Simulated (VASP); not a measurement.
# Si16C17 (a cell with a defect) in VASP: single point with r2SCAN

Aim: the single point of Si16C17 (a cell with a defect) with r2SCAN.

All numbers are computed with VASP 6.6.1; they aren't measurements. Logs are shortened: lines on timing, memory, paths and dates and some standing lists are left out, and cuts for length are marked.

## 1. The cell of the first run

The cell holds a defect, 33 atoms: a = 6.188 Å, b = 6.188 Å, c = 10.129 Å, α = 90.00°, β = 90.00°, γ = 120.00°.

## 2. Single point, r2SCAN

Contents of POSCAR:

```
Si16C17
1.0
    6.1882622162      0.0000000581      0.0000000000
   -3.0941311584      5.3591922554      0.0000000000
    0.0000000000      0.0000000000     10.1293014705
Si C
16 17
Direct
    0.3464041481      0.1707931345      0.9392685833
    0.0772991631      0.3007995176      0.4176839908
    0.0253484126      0.0179745265      0.6868562890
   -0.0009938014     -0.0000882825      0.1826425099
    0.3453490539      0.6742105197      0.9384117559
    0.1627767296      0.8338783343      0.4318919438
    0.0235488420      0.5063183884      0.6846788357
   -0.0026135789      0.5042513554      0.1824548020
    0.8456760801      0.1730063913      0.9353120563
    0.6583068847      0.3315608626      0.4353308230
    0.5153583232      0.0054060043      0.6898475060
    0.5023849517      0.0027744099      0.1856483493
    0.8497126163      0.6751190456      0.9362709211
    0.6622993327      0.8312356526      0.4358260271
    0.5272979426      0.5096832959      0.7006273806
    0.4997629010      0.5020370828      0.1862124066
    0.3558539871      0.1711183210      0.7554982726
    0.1600506916      0.3341147514      0.2428509449
   -0.0097258116     -0.0147454218      0.4975090239
    0.0103415915      0.0065863462     -0.0004965673
    0.3555647419      0.6776771791      0.7542196355
    0.1670660115      0.8376611848      0.2461720058
   -0.0232827946      0.5082273201      0.4959173185
    0.0092346052      0.5053873146     -0.0004384575
    0.8510730938      0.1741224687      0.7486990507
    0.6627186662      0.3348068965      0.2489343075
    0.4955373618     -0.0038875000      0.5003956639
    0.5133178366      0.0068454577      0.0020417555
    0.8659594894      0.6813681016      0.7544637693
    0.6652113314      0.8346440828      0.2497723299
    0.2864626707      0.3906251197      0.5461837856
    0.5112136386      0.5068853365      0.0007801088
    0.5412439925      0.5134926788      0.5188807143
```

Contents of INCAR.step1:

```
ALGO = Normal
EDIFF = 1E-5
ENCUT = 580
GGA = PE
GGA_COMPAT = F
ISMEAR = -1
LASPH = T
LCHARG = F
LREAL = Auto
LWAVE = T
NBANDS = 88
NELM = 120
PREC = Accurate
SIGMA = 0.01
```

Contents of INCAR.step2:

```
ALGO = Normal
EDIFF = 1E-6
ENCUT = 580
GGA_COMPAT = F
ISIF = 2
ISMEAR = -1
ISTART = 1
LASPH = T
LCHARG = T
LELF = T
LMIXTAU = T
LREAL = Auto
LVHAR = T
LWAVE = F
METAGGA = R2SCAN
NBANDS = 88
NELM = 120
PREC = Accurate
SIGMA = 0.01
```

Contents of KPOINTS:

```
Automatic mesh
0
Gamma
  1 1 1
  0.25 0.25 0.25
```

Potentials or basis: VASP PAW PBE potentials, release 64 (Si, C).

On the command line:

```sh
$ cat potpaw_PBE.64/Si/POTCAR potpaw_PBE.64/C/POTCAR > POTCAR
$ cp INCAR.step1 INCAR
$ mpirun -np 1 vasp_std > vasp.out
$ cp INCAR.step2 INCAR
$ mpirun -np 1 vasp_std > vasp.out
```

OUTCAR:

```text
EDIFF = 1E-6
   ENCUT = 580
   ISIF = 2
   ISMEAR = -1
   ISTART = 1
   LASPH = T
   LREAL = Auto
   METAGGA = R2SCAN
   NELM = 120
   PREC = Accurate

 ion  position               nearest neighbor table
   1  0.346  0.171  0.939-  17 1.86  28 1.88  20 1.90  32 1.91  15 3.02  12 3.04  16 3.07   5 3.07
                            13 3.07   3 3.08   9 3.08   4 3.09  11 3.10   9 3.11  13 3.12   5 3.12
   2  0.077  0.301  0.418-  31 1.72  18 1.83  23 1.86  19 1.92  10 2.70  14 2.76   8 2.85   4 2.91
                             6 3.07   7 3.08
   3  0.025  0.018  0.687-  25 1.88  17 1.90  19 1.93  29 1.93  31 2.50   7 3.03  11 3.07  15 3.08
                             1 3.08   9 3.09   6 3.11  15 3.12  11 3.12  13 3.12
   4  0.999  1.000  0.183-  20 1.86  22 1.88  18 1.89  30 1.91   2 2.91  13 3.04   9 3.06   8 3.06
                             6 3.08  12 3.08  16 3.09   1 3.09  16 3.10  12 3.11   8 3.13  14 3.14
   5  0.345  0.674  0.938-  21 1.87  32 1.89  28 1.90  24 1.90  15 3.04  16 3.06  12 3.06   1 3.07
                            13 3.07  11 3.08   9 3.09   7 3.10   8 3.10   9 3.10  13 3.12   1 3.12
   6  0.163  0.834  0.432-  19 1.86  23 1.87  22 1.88  27 1.91   2 3.07  10 3.07   4 3.08   8 3.08
                            12 3.09  14 3.09  14 3.10   3 3.11   7 3.11  10 3.12
   7  0.024  0.506  0.685-  25 1.90  21 1.91  29 1.92  23 1.93  31 2.51   3 3.03  11 3.07   2 3.08
                            15 3.09   5 3.10   9 3.10   6 3.11  15 3.11  11 3.12  13 3.14
   8  0.997  0.504  0.182-  24 1.85  18 1.89  22 1.90  26 1.92   2 2.85  13 3.02   4 3.06   9 3.07
                            16 3.07   6 3.08  12 3.08   5 3.10  12 3.11  16 3.12   4 3.13  10 3.14
   9  0.846  0.173  0.935-  20 1.89  25 1.89  24 1.90  28 1.91  11 3.05   4 3.06   8 3.07   1 3.08
                             3 3.09   5 3.09  13 3.09  13 3.09   5 3.10   7 3.10   1 3.11  12 3.13
  10  0.658  0.332  0.435-  23 1.82  33 1.82  26 1.89  27 1.91   2 2.70   6 3.07  16 3.08  14 3.08
                            12 3.08  14 3.11   6 3.12  11 3.12   8 3.14
  11  0.515  0.005  0.690-  17 1.87  21 1.87  25 1.90  27 1.92   9 3.05   7 3.07   3 3.07   5 3.08
                            15 3.09  14 3.10   1 3.10  15 3.11  10 3.12   3 3.12   7 3.12
  12  0.502  0.003  0.186-  28 1.86  30 1.89  26 1.89  22 1.90   1 3.04   5 3.06   4 3.08  10 3.08
                             8 3.08   6 3.09  16 3.09  14 3.09  16 3.10   8 3.11   4 3.11   9 3.13
  13  0.850  0.675  0.936-  29 1.84  24 1.88  20 1.89  32 1.93  15 2.95   8 3.02   4 3.04   5 3.07
                             1 3.07   9 3.09   9 3.09   1 3.12   5 3.12   3 3.12   7 3.14
  14  0.662  0.831  0.436-  19 1.87  30 1.88  27 1.89  33 1.91   2 2.76  10 3.08  16 3.08   6 3.09
                            12 3.09  11 3.10   6 3.10  10 3.11   4 3.14
  15  0.527  0.510  0.701-  33 1.84  29 1.90  17 1.90  21 1.90  31 2.03  13 2.95   1 3.02   5 3.04
                             3 3.08   7 3.09  11 3.09  11 3.11   7 3.11   3 3.12
  16  0.500  0.502  0.186-  32 1.88  26 1.88  30 1.90  18 1.91   5 3.06   1 3.07   8 3.07  10 3.08
                            14 3.08   4 3.09  12 3.09  12 3.10   4 3.10   8 3.12
  17  0.356  0.171  0.755-   1 1.86  11 1.87  15 1.90   3 1.90
  18  0.160  0.334  0.243-   2 1.83   8 1.89   4 1.89  16 1.91
  19  0.990  0.985  0.498-   6 1.86  14 1.87   2 1.92   3 1.93
  20  0.010  0.007  1.000-   4 1.86  13 1.89   9 1.89   1 1.90
  21  0.356  0.678  0.754-   5 1.87  11 1.87  15 1.90   7 1.91
  22  0.167  0.838  0.246-   6 1.88   4 1.88  12 1.90   8 1.90
  23  0.977  0.508  0.496-  10 1.82   2 1.86   6 1.87   7 1.93
  24  0.009  0.505  1.000-   8 1.85  13 1.88   9 1.90   5 1.90
  25  0.851  0.174  0.749-   3 1.88   9 1.89   7 1.90  11 1.90
  26  0.663  0.335  0.249-  16 1.88  10 1.89  12 1.89   8 1.92
[... 213 lines left out ...]
   LHFCALC =     F    Hartree Fock is set to
   AEXX    =    0.0000 exact exchange contribution
   IVDW    =     0    specifies the selected vdW correction
   LEPSILON=     F    determine dielectric tensor
   LRPA    =     F    only Hartree local field effects (RPA)
 non-spin polarized calculation
  energy-cutoff  :      580.00
  volume of cell :      335.93
 maximum number of plane-waves:     10665
 NGX is ok and might be reduce to    50
   NGX = 25   NGY = 25   NGZ = 39

 number of electron     132.0000000 magnetization

 Free energy of the ion-electron system (eV)
  ---------------------------------------------------
  ext. energy  EPLUGINS =         0.00000000
  ---------------------------------------------------
  free energy    TOTEN  =      -317.17401602 eV

  energy without entropy =     -317.17401602  energy(sigma->0) =     -317.17401602

 E-fermi :   9.3300     XC(G=0): -12.0094

 val. band max:        9.0597581925   @ k =   0.5000  -0.2500   0.2500
 cond. band min:      10.6350819357   @ k =  -0.2500   0.5000   0.2500
 fundamental gap:      1.5753237432
 Fermi energy:         9.3300212315

 k-point     1 :       0.2500    0.2500    0.2500
  band No.  band energies     occupation
      1      -8.3455      2.00000
      2      -7.2349      2.00000
      3      -6.6862      2.00000
      4      -6.4013      2.00000
      5      -6.0290      2.00000
      6      -5.7795      2.00000
[... 475 lines left out ...]
     77      13.9122      0.00000
     78      13.9938      0.00000
 [bands above 78 left out]

------------------------ aborting loop because EDIFF is reached ----------------------------------------

  FORCE on cell =-STRESS in cart. coord.  units (eV):
  Direction    XX          YY          ZZ          XY          YZ          ZX
  --------------------------------------------------------------------------------------
  -------------------------------------------------------------------------------------
  Total        3.7285396     -5.4783731     13.5583129      0.8398958      4.8286404      7.6953630
  in kB       17.7828677    -26.1285098     64.6649119      4.0057923     23.0296799     36.7022042
  external PRESSURE =      18.7730899 kB  Pullay stress =       0.0000000 kB

 VOLUME and BASIS-vectors are now :
 -----------------------------------------------------------------------------
  energy-cutoff  :      580.00
  volume of cell :      335.93
      direct lattice vectors                 reciprocal lattice vectors
     6.188262216  0.000000058  0.000000000     0.161596254  0.093297643  0.000000000
    -3.094131158  5.359192255  0.000000000    -0.000000002  0.186595283  0.000000000
     0.000000000  0.000000000 10.129301470     0.000000000  0.000000000  0.098723491

 POSITION                                       TOTAL-FORCE (eV/Angst)
 -----------------------------------------------------------------------------------
      1.61518      0.91531      9.51413        -0.041401      0.060744     -0.023118
     -0.45237      1.61204      4.23085         0.523639     -0.348703      0.153891
      0.10125      0.09633      6.95737         0.023257     -0.120397     -0.063194
      3.08825      5.35872      1.85004        -0.082017      0.028806      0.012106
      0.05101      3.61322      9.50546        -0.052451      0.071301      0.010122
     -1.57282      4.46891      4.37476        -0.003530     -0.029025     -0.006237
[... 25 lines left out ...]
      1.59515      2.71650      0.00790         0.083935     -0.079584      0.020621
      1.76055      2.75191      5.25590        -0.307527      0.687046      0.186704
 -----------------------------------------------------------------------------------
    total drift:                                0.008267     -0.004488     -0.018286

  FREE ENERGIE OF THE ION-ELECTRON SYSTEM (eV)
  ---------------------------------------------------
  free  energy   TOTEN  =      -317.1740160160 eV

  energy  without entropy=     -317.1740160160  energy(sigma->0) =     -317.17401602
```

OUTCAR.step1:

```text
EDIFF = 1E-5
   ENCUT = 580
   GGA = PE
   ISMEAR = -1
   LASPH = T
[... 801 lines left out ...]
      0.05101      3.61322      9.50546        -0.060385      0.066654      0.040196
     -1.57282      4.46891      4.37476         0.067875      0.003152     -0.029316
[... 25 lines left out ...]
      1.59515      2.71650      0.00790         0.104807     -0.066903     -0.019456
      1.76055      2.75191      5.25590        -0.365589      0.674247      0.127405
 -----------------------------------------------------------------------------------
    total drift:                                0.007423     -0.005068     -0.017275

  FREE ENERGIE OF THE ION-ELECTRON SYSTEM (eV)
  ---------------------------------------------------
  free  energy   TOTEN  =      -248.4198114848 eV

  energy  without entropy=     -248.4198114848  energy(sigma->0) =     -248.41981148
```

OSZICAR.step1:

```text
N       E                     dE             d eps       ncg     rms          rms(c)
DAV:   1     0.445764773477E+03    0.44576E+03   -0.65319E+04  1056   0.149E+03
DAV:   2    -0.232493387184E+03   -0.67826E+03   -0.64964E+03  1344   0.246E+02
DAV:   3    -0.276129980197E+03   -0.43637E+02   -0.43261E+02  1296   0.602E+01
DAV:   4    -0.277013922996E+03   -0.88394E+00   -0.88076E+00  1296   0.958E+00
DAV:   5    -0.277036070390E+03   -0.22147E-01   -0.22121E-01  1280   0.148E+00    0.351E+01
DAV:   6    -0.249281482751E+03    0.27755E+02   -0.88932E+01  1200   0.227E+01    0.159E+01
DAV:   7    -0.248552548158E+03    0.72893E+00   -0.88739E+00  1344   0.780E+00    0.678E+00
DAV:   8    -0.248430751131E+03    0.12180E+00   -0.71054E-01  1224   0.234E+00    0.218E+00
DAV:   9    -0.248418062011E+03    0.12689E-01   -0.10464E-01  1280   0.103E+00    0.362E-01
DAV:  10    -0.248419062077E+03   -0.10001E-02   -0.10150E-02  1272   0.323E-01    0.240E-01
DAV:  11    -0.248419735822E+03   -0.67375E-03   -0.18917E-03  1200   0.143E-01    0.946E-02
DAV:  12    -0.248419791865E+03   -0.56043E-04   -0.28629E-04  1392   0.582E-02    0.390E-02
DAV:  13    -0.248419810526E+03   -0.18661E-04   -0.89976E-05  1160   0.291E-02    0.110E-02
DAV:  14    -0.248419811485E+03   -0.95853E-06   -0.50618E-06   672   0.857E-03
   1 F= -.24841981E+03 E0= -.24841981E+03  d E =-.400121E-13
```

Wall time 17 min (1 thread of Intel Xeon (Emerald Rapids), shared host); peak memory 0.58 GiB.

Results:

- Free energy: -317.1740 eV
- Pressure: 1.9 GPa
- Largest force: 0.820 eV/Å
- Band gap on the k mesh: 1.58 eV

Forces in eV/Å, atoms in the order of the input:
```
Si  -0.041  0.061 -0.023
Si   0.524 -0.349  0.154
Si   0.023 -0.120 -0.063
Si  -0.082  0.029  0.012
Si  -0.052  0.071  0.010
Si  -0.004 -0.029 -0.006
Si   0.008 -0.099  0.108
Si  -0.012  0.075 -0.080
Si  -0.074  0.039  0.005
Si   0.202 -0.164 -0.042
Si   0.112 -0.013  0.007
Si  -0.096 -0.009 -0.045
Si  -0.056  0.054  0.010
Si   0.467 -0.157  0.317
Si   0.069  0.037 -0.166
Si  -0.112  0.093 -0.013
C   -0.108  0.158  0.082
C    0.039  0.010  0.061
C   -0.700 -0.354 -0.238
C    0.022 -0.071  0.072
C   -0.079  0.080  0.036
C    0.155 -0.164  0.027
C    0.090  0.050 -0.078
C    0.062 -0.017  0.010
C   -0.154  0.089 -0.008
C    0.143 -0.057  0.068
C   -0.131  0.053  0.025
C   -0.006 -0.098  0.000
C   -0.179  0.064  0.045
C    0.051 -0.122 -0.041
C    0.141  0.253 -0.451
C    0.084 -0.080  0.021
C   -0.308  0.687  0.187
```

Stress tensor (GPa, compression positive):
```
 1.78  0.40  3.67
 0.40 -2.61  2.30
 3.67  2.30  6.47
```

Caveat: the k points lie up to 0.59 Å⁻¹ apart; the PAW data sets were made with another functional, which shifts forces and pressure a little.
